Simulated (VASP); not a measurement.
# LiZn: the relaxed cell at several levels, part 2 of 3

Which functional gives the lattice of LiZn as experiment finds it, and is a dearer one worth its cost? LASPH is on for some levels and off for others; the table marks which. The start is a cell from a database of measured crystal structures.

VASP 6.6.1, plane waves and PAW; the level of theory is named at each step.

Still holding for the runs below: The k-mesh is coarse for a metal.

So far. Step 2 (Relaxation with PBEsol): It ends with forces that vanish by symmetry and a pressure of 0.04 GPa. The volume lies -7.9 % from that of the database's start, which holds the thermal and zero-point expansion of its experiment. The conventional cell has a = 6.065 Å.

### 3. Relaxation with LDA

This step: LDA; plane waves and PAW (Li_sv, Zn) (VASP 6.6.1).

LDA, the lowest rung, knows the local density alone.

INCAR reads:

```
SYSTEM = LiZn
PREC = Accurate
ENCUT = 700
EDIFF = 1E-06
NELM = 100
ISMEAR = -1
SIGMA = 0.05
LREAL = .FALSE.
ALGO = Normal
GGA = CA
NBANDS = 21
LORBIT = 11
LWAVE = .FALSE.
LCHARG = .FALSE.
KPAR = 2
IBRION = 2
NSW = 60
ISIF = 3
EDIFFG = -0.01
```

POSCAR reads:

```
LiZn
1.0
    0.0000000000      3.1170000000      3.1170000000
    3.1170000000      0.0000000000      3.1170000000
    3.1170000000      3.1170000000      0.0000000000
Li Zn
2 2
Direct
    0.0000000000      0.0000000000      0.0000000000
    0.2500000000      0.2500000000      0.2500000000
    0.5000000000      0.5000000000      0.5000000000
    0.7500000000      0.7500000000      0.7500000000
```

KPOINTS reads:

```
Automatic mesh
0
Gamma
6 6 6
0 0 0
```

The projector-augmented-wave data sets are Li_sv and Zn (PBE family, release 64).

Run with:

```bash
> mpirun -np 2 vasp_std
```

The log of the run:

```text
[banner, memory and clock lines left out]
running    2 mpi-ranks, on    1 nodes
 distrk:  each k-point on    1 cores,    2 groups
 distr:  one band on    1 cores,    1 groups

 POSCAR found type information on POSCAR LiZn
 POSCAR found :  2 types and       4 ions
 [... a notice as in an earlier step ...]

 LDA part: xc-table for (Slater(with rela. corr.)+CA(PZ))
 , standard interpolation
 POSCAR, INCAR and KPOINTS ok, starting setup
 FFT: planning ... GRIDC
 FFT: planning ... GRID_SOFT
 FFT: planning ... GRID
 WAVECAR not read
 entering main loop
       N       E                     dE             d eps       ncg     rms          rms(c)
DAV:   1     0.161829783763E+03    0.16183E+03   -0.16426E+04   672   0.224E+03
DAV:   2     0.196258460569E+01   -0.15987E+03   -0.15527E+03   672   0.381E+02
DAV:   3    -0.863277740309E+01   -0.10595E+02   -0.10486E+02  1046   0.892E+01
DAV:   4    -0.937303838294E+01   -0.74026E+00   -0.72258E+00   958   0.152E+01
DAV:   5    -0.938553178568E+01   -0.12493E-01   -0.12491E-01   907   0.250E+00    0.458E+00
DAV:   6    -0.872366578656E+01    0.66187E+00   -0.41987E+00   800   0.355E+01    0.261E+00
DAV:   7    -0.867556953763E+01    0.48096E-01   -0.31405E-01   801   0.844E+00    0.907E-01
DAV:   8    -0.866165656226E+01    0.13913E-01   -0.17578E-02   829   0.136E+00    0.181E-01
DAV:   9    -0.866071390404E+01    0.94266E-03   -0.27018E-03  1042   0.594E-01    0.506E-02
DAV:  10    -0.866068810522E+01    0.25799E-04   -0.20772E-04   795   0.106E-01    0.118E-02
DAV:  11    -0.866068500972E+01    0.30955E-05   -0.15259E-05  1032   0.438E-02    0.680E-03
DAV:  12    -0.866068506043E+01   -0.50713E-07   -0.29432E-07   496   0.735E-03
   1 F= -.86606851E+01 E0= -.86507661E+01  d E =-.866069E+01
 curvature:   0.00 expect dE= 0.000E+00 dE for cont linesearch  0.000E+00
 trial: gam= 0.00000 g(F)=  0.559E-47 g(S)=  0.161E+00 ort = 0.000E+00 (trialstep = 0.100E+01)
 search vector abs. value=  0.161E+00
 bond charge predicted
       N       E                     dE             d eps       ncg     rms          rms(c)
DAV:   1    -0.113698882196E+02   -0.27092E+01   -0.26127E+01   807   0.722E+01    0.121E+01
DAV:   2    -0.921193536735E+01    0.21580E+01   -0.15717E+01   757   0.776E+01    0.398E+00
DAV:   3    -0.887645779506E+01    0.33548E+00   -0.12685E+00   780   0.174E+01    0.207E+00
DAV:   4    -0.878842716137E+01    0.88031E-01   -0.77130E-02   756   0.275E+00    0.641E-01
DAV:   5    -0.878300153651E+01    0.54256E-02   -0.23849E-02   955   0.206E+00    0.143E-01
DAV:   6    -0.878295465546E+01    0.46881E-04   -0.14158E-03   793   0.305E-01    0.790E-02
DAV:   7    -0.878290025556E+01    0.54400E-04   -0.24994E-04  1216   0.144E-01    0.143E-02
DAV:   8    -0.878290326584E+01   -0.30103E-05   -0.34122E-05   788   0.464E-02    0.686E-03
DAV:   9    -0.878290277899E+01    0.48685E-06   -0.20816E-06   693   0.174E-02
   2 F= -.87829028E+01 E0= -.87718127E+01  d E =-.122218E+00
[...]
3 F= -.88125664E+01 E0= -.88011326E+01  d E =-.151881E+00
 curvature:  -0.84 expect dE=-0.166E-02 dE for cont linesearch -0.166E-02
 ZBRENT: extrapolating
 opt :   1.7730  next Energy=    -8.814216 (dE=-0.154E+00)
 bond charge predicted
       N       E                     dE             d eps       ncg     rms          rms(c)
DAV:   1    -0.890088507306E+01   -0.88319E-01   -0.93480E-01   797   0.151E+01    0.212E+00
DAV:   2    -0.882552666926E+01    0.75358E-01   -0.36873E-01   757   0.114E+01    0.676E-01
DAV:   3    -0.881763103795E+01    0.78956E-02   -0.14312E-02   809   0.192E+00    0.387E-01
DAV:   4    -0.881431427775E+01    0.33168E-02   -0.16555E-03  1078   0.463E-01    0.277E-02
DAV:   5    -0.881432025903E+01   -0.59813E-05   -0.14079E-04   780   0.931E-02    0.198E-02
DAV:   6    -0.881431461916E+01    0.56399E-05   -0.30036E-05  1084   0.561E-02    0.785E-03
DAV:   7    -0.881431351900E+01    0.11002E-05   -0.45491E-06   749   0.230E-02    0.311E-03
DAV:   8    -0.881431336743E+01    0.15157E-06   -0.22458E-07   404   0.503E-03
   4 F= -.88143134E+01 E0= -.88028585E+01  d E =-.153628E+00
 curvature:  -0.83 expect dE=-0.500E-05 dE for cont linesearch -0.500E-05
 trial: gam= 0.00000 g(F)=  0.103E-46 g(S)=  0.599E-05 ort =-0.983E-03 (trialstep = 0.115E+01)
 search vector abs. value=  0.599E-05
 reached required accuracy - stopping structural energy minimisation
```

It took 48 s on 2 MPI ranks of AMD EPYC 7R43, shared host; peak memory 0.37 GiB; 91 s of CPU time.

Parts of OUTCAR (step 3):

```text
 Found     16 irreducible k-points:

   NELECT =      30.0000    total number of electrons

 E-fermi :   2.3210

 k-point     1 :       0.0000    0.0000    0.0000
  band No.  band energies     occupation
    ...
      9      -4.7309      2.00000
     10      -4.7309      2.00000
     11      -4.7309      2.00000
     12      -4.4836      2.00000
     13      -4.4836      2.00000
     14       6.0375      0.00000
     15       6.0375      0.00000
     16       6.0375      0.00000
     17       6.1331      0.00000
     18       6.1331      0.00000
    ...

 k-point     2 :       0.1667    0.0000    0.0000
  band No.  band energies     occupation
    ...
      9      -4.7333      2.00000
     10      -4.7333      2.00000
     11      -4.6869      2.00000
     12      -4.4831      2.00000
     13      -4.4831      2.00000
     14       2.8348      0.00007
     15       4.8952      0.00000
     16       4.8952      0.00000
     17       7.0038      0.00000
     18       7.4187      0.00000
    ...

  Total        0.0128684      0.0128684      0.0128684     -0.0000000      0.0000000     -0.0000000
  in kB        0.3909964      0.3909964      0.3909964     -0.0000000      0.0000000     -0.0000000
  external PRESSURE =       0.3909964 kB  Pullay stress =       0.0000000 kB

  energy-cutoff  :      700.00
  volume of cell :       52.73
      direct lattice vectors                 reciprocal lattice vectors
     0.000000000  2.976306762  2.976306762    -0.167993436  0.167993436  0.167993436
     2.976306762  0.000000000  2.976306762     0.167993436 -0.167993436  0.167993436
     2.976306762  2.976306762  0.000000000     0.167993436  0.167993436 -0.167993436

 POSITION                                       TOTAL-FORCE (eV/Angst)
 -----------------------------------------------------------------------------------
      2.97631      0.00000      2.97631         0.000000     -0.000000     -0.000000
      1.48815      1.48815      1.48815         0.000000      0.000000      0.000000
      2.97631      2.97631      2.97631        -0.000000      0.000000      0.000000
      4.46446      4.46446      4.46446         0.000000     -0.000000     -0.000000
 -----------------------------------------------------------------------------------
    total drift:                               -0.000000     -0.000000      0.000000

  FREE ENERGIE OF THE ION-ELECTRON SYSTEM (eV)
  ---------------------------------------------------
  free  energy   TOTEN  =        -8.8143133674 eV

  energy  without entropy=       -8.7914036808  energy(sigma->0) =       -8.80285852

 total charge
# of ion       s       p       d       tot
------------------------------------------
    1        2.037   0.102   0.000   2.139
    2        2.037   0.102   0.000   2.139
    3        0.667   0.503   9.696  10.866
    4        0.667   0.503   9.696  10.866
--------------------------------------------------
tot          5.408   1.209  19.392  26.009

[... 9 parts as in an earlier step ...]

[... 5 further parts left out ...]
```

CONTCAR:

```
LiZn
   1.00000000000000
     0.0000000000000000    2.9763067618108541    2.9763067618108541
     2.9763067618108541    0.0000000000000000    2.9763067618108541
     2.9763067618108541    2.9763067618108541    0.0000000000000000
  Li              Zn
     2     2
Direct
     0.0000000000000000    1.0000000000000000    0.0000000000000000
     0.2500000000000000    0.2500000000000000    0.2500000000000000
     0.5000000000000000    0.5000000000000000    0.5000000000000000
     0.7500000000000000    0.7500000000000000    0.7500000000000000
```

The PAW data sets were made with PBE, though LDA sets exist; this is a small mismatch. After so large a change of volume the plane waves of the start cell no longer fit, so the final stress carries a basis-set error.

Step by step:

```tsv
step	energy less that of the first step (eV)	largest force (eV/Å)	pressure (GPa)	volume (Å³)
1	0.0000	0.0000	-5.58	60.57
2	-0.1222	0.0000	-2.80	56.06
3	-0.1519	0.0000	-0.70	53.51
4	-0.1536	0.0000	0.04	52.73
```

```tsv
conventional cell, symmetrised	before	after	change
a (Å)	6.234	5.953	-4.5 %
b (Å)	6.234	5.953	-4.5 %
c (Å)	6.234	5.953	-4.5 %
volume (Å³/atom)	15.14	13.18	-12.9 %
```

Final coordinates:

```
Li Zn
1.0
     0.00000    2.97631    2.97631
     2.97631    0.00000    2.97631
     2.97631    2.97631    0.00000
Li Zn
2 2
Direct
  0.00000 0.00000 0.00000
  0.25000 0.25000 0.25000
  0.50000 0.50000 0.50000
  0.75000 0.75000 0.75000
```

This step gave:

| Property | Result |
| --- | --- |
| free energy (TOTEN) | -8.814 eV |
| energy at zero smearing | -8.803 eV |
| Fermi energy | 2.321 eV |
| pressure | 0.03910 GPa |
| SCF cycles over all ionic steps | 37 |

It ends at 13.18 Å³/atom, -12.9 % from the start, with 0.04 GPa left. The conventional cell has a = 5.953 Å. That is far more than a functional's usual error.

### 4. Relaxation with PBE

This step: PBE; plane waves and PAW (Li_sv, Zn) (VASP 6.6.1).

PBE, the usual starting point, adds the gradient of the density.

INCAR, as its differences from that of step 3:

```diff
@@ -9,3 +9,3 @@
 ALGO = Normal
-GGA = CA
+GGA = PE
 NBANDS = 21
```

POSCAR is that of step 3.

KPOINTS is that of step 3.

Run with:

```bash
> mpirun -np 2 vasp_std
```

The log of the run:

```text
[banner, memory and clock lines left out]
running    2 mpi-ranks, on    1 nodes
[...]
LDA part: xc-table for (Slater+PW92), standard interpolation
 POSCAR, INCAR and KPOINTS ok, starting setup
[...]
entering main loop
       N       E                     dE             d eps       ncg     rms          rms(c)
DAV:   1     0.163577304377E+03    0.16358E+03   -0.16465E+04   672   0.224E+03
DAV:   2     0.431964197043E+01   -0.15926E+03   -0.15466E+03   672   0.383E+02
DAV:   3    -0.667131891479E+01   -0.10991E+02   -0.10875E+02  1046   0.888E+01
DAV:   4    -0.743701015830E+01   -0.76569E+00   -0.74759E+00   921   0.155E+01
[...]
DAV:  11    -0.688544636585E+01    0.53873E-05   -0.26360E-05   996   0.512E-02    0.760E-03
DAV:  12    -0.688544365825E+01    0.27076E-05   -0.16817E-06   644   0.122E-02    0.160E-03
DAV:  13    -0.688544378489E+01   -0.12664E-06   -0.40897E-07   431   0.649E-03
   1 F= -.68854438E+01 E0= -.68753267E+01  d E =-.688544E+01
[... from here on, the cycles between the ionic steps are left out ...]
   2 F= -.68914009E+01 E0= -.68810244E+01  d E =-.595713E-02
   3 F= -.68928803E+01 E0= -.68823456E+01  d E =-.743656E-02
   4 F= -.68929767E+01 E0= -.68823968E+01  d E =-.753289E-02
[...]
reached required accuracy - stopping structural energy minimisation
```

Wall time 49 s (2 MPI ranks); peak memory 0.45 GiB; 92 s of CPU time.

Parts of OUTCAR (step 4):

```text
  Total       -0.0210879     -0.0210879     -0.0210879      0.0000000      0.0000000      0.0000000
  in kB       -0.5754376     -0.5754376     -0.5754376      0.0000000      0.0000000      0.0000000
  external PRESSURE =      -0.5754376 kB  Pullay stress =       0.0000000 kB

 POSITION                                       TOTAL-FORCE (eV/Angst)
 -----------------------------------------------------------------------------------
      0.00000      0.00000      0.00000        -0.000000     -0.000000     -0.000000
      1.54244      1.54244      1.54244         0.000000      0.000000      0.000000
      3.08488      3.08488      3.08488         0.000000      0.000000      0.000000
      4.62732      4.62732      4.62732        -0.000000     -0.000000     -0.000000
 -----------------------------------------------------------------------------------
    total drift:                               -0.000000     -0.000000      0.000000

  FREE ENERGIE OF THE ION-ELECTRON SYSTEM (eV)
  ---------------------------------------------------
  free  energy   TOTEN  =        -6.8929766728 eV

  energy  without entropy=       -6.8718169510  energy(sigma->0) =       -6.88239681

[... 2 parts as in an earlier step ...]

[... 2 further parts left out ...]
[key lines of the parts left out:]
E-fermi :   2.0851
```

The steps of the relaxation:

```tsv
step	energy less that of the first step (eV)	largest force (eV/Å)	pressure (GPa)	volume (Å³)
1	0.0000	0.0000	-1.25	60.57
2	-0.0060	0.0000	-0.56	59.53
3	-0.0074	0.0000	-0.12	58.89
4	-0.0075	0.0000	-0.06	58.71
```

```tsv
conventional cell, symmetrised	before	after	change
a (Å)	6.234	6.170	-1.0 %
b (Å)	6.234	6.170	-1.0 %
c (Å)	6.234	6.170	-1.0 %
volume (Å³/atom)	15.14	14.68	-3.1 %
```

Final coordinates:

```xyz
4
Lattice="0.0000 3.0849 3.0849 3.0849 0.0000 3.0849 3.0849 3.0849 0.0000" Properties=species:S:1:pos:R:3 pbc="T T T"
Li    0.0000    0.0000    0.0000
Li    1.5424    1.5424    1.5424
Zn    3.0849    3.0849    3.0849
Zn    4.6273    4.6273    4.6273
```

It ends at 14.68 Å³/atom, -3.1 % from the start, with -0.06 GPa left. The conventional cell has a = 6.170 Å. Against its usual tendency, PBE gives a cell smaller than the listed one.

### 5. Relaxation with r2SCAN

This step: r2SCAN; plane waves and PAW (Li_sv, Zn) (VASP 6.6.1).

r2SCAN adds the kinetic-energy density, costs more than a GGA and is run with LASPH.

INCAR, as its differences from that of step 4:

```diff
@@ -9,3 +9,4 @@
 ALGO = Normal
-GGA = PE
+METAGGA = R2SCAN
+LASPH = .TRUE.
 NBANDS = 21
```

POSCAR is that of step 4.

KPOINTS is that of step 4.

Run with:

```bash
> mpirun -np 2 vasp_std
```

The log of the run:

```text
[banner, memory and clock lines left out]
running    2 mpi-ranks, on    1 nodes
[...]
[... a notice as in an earlier step ...]

 LDA part: xc-table for (None), standard interpolation
 POSCAR, INCAR and KPOINTS ok, starting setup
[...]
entering main loop
       N       E                     dE             d eps       ncg     rms          rms(c)
DAV:   1     0.148368709744E+03    0.14837E+03   -0.17023E+04   672   0.231E+03
DAV:   2    -0.145679774598E+02   -0.16294E+03   -0.15821E+03   672   0.395E+02
DAV:   3    -0.267474615834E+02   -0.12179E+02   -0.12057E+02  1046   0.965E+01
DAV:   4    -0.275551017675E+02   -0.80764E+00   -0.78841E+00   905   0.166E+01
[...]
DAV:  17    -0.234113324188E+02    0.10320E-04   -0.43324E-07   476   0.624E-03    0.340E-04
DAV:  18    -0.234113367169E+02   -0.42981E-05   -0.98662E-08   401   0.287E-03    0.166E-04
DAV:  19    -0.234113362488E+02    0.46804E-06   -0.21416E-08   376   0.115E-03
   1 F= -.23411336E+02 E0= -.23401043E+02  d E =-.234113E+02
[...]
DAV:  11    -0.234391263333E+02    0.40825E-05   -0.47453E-08   366   0.175E-03    0.758E-05
DAV:  12    -0.234391258665E+02    0.46680E-06   -0.14752E-08   361   0.110E-03
   2 F= -.23439126E+02 E0= -.23428363E+02  d E =-.277896E-01
 trial-energy change:   -0.027790  1 .order   -0.029800   -0.041502   -0.018099
 step:   1.7733(harm=  1.7733)  dis= 0.00000  next Energy=   -23.448135 (dE=-0.368E-01)
[...]
N       E                     dE             d eps       ncg     rms          rms(c)
DAV:   1    -0.238056329164E+02   -0.36651E+00   -0.37930E+00   802   0.300E+01    0.440E+00
DAV:   2    -0.234895215247E+02    0.31611E+00   -0.14337E+00   762   0.231E+01    0.143E+00
DAV:   3    -0.234592930869E+02    0.30228E-01   -0.53994E-02   781   0.368E+00    0.805E-01
DAV:   4    -0.234455123664E+02    0.13781E-01   -0.60665E-03   955   0.971E-01    0.470E-02
[...]
DAV:   9    -0.234452834819E+02   -0.44362E-05   -0.25047E-07   346   0.399E-03    0.478E-04
DAV:  10    -0.234452752076E+02    0.82742E-05   -0.56641E-08   336   0.225E-03    0.465E-04
DAV:  11    -0.234452748174E+02    0.39021E-06   -0.32335E-08   336   0.237E-03
   3 F= -.23445275E+02 E0= -.23434154E+02  d E =-.339386E-01
[...]
reached required accuracy - stopping structural energy minimisation
```

Elapsed: 4.2 min, on 2 MPI ranks; peak memory 0.47 GiB; 8.3 min of CPU time.

(Continued in part 3 of 3.)

[Lines on the potential files, build, host, timing and source positions are cut from VASP's logs without a mark.]

[Logs are printed without paths, hosts, clocks, repeated set-up lines and the standing remarks that a program may print on its own settings, such as how far it seeks lower states.]

[Hosts, paths, dates, database ids (printed as entryN), source tags and the programs' standing remarks are cut or masked in the printed files.]

[A measured line is paired with the nearest computed mode of its activity, which favours agreement.]

[In band tables of VASP the shares of atoms and orbitals are scaled to a sum of 1 inside the atoms' spheres.]
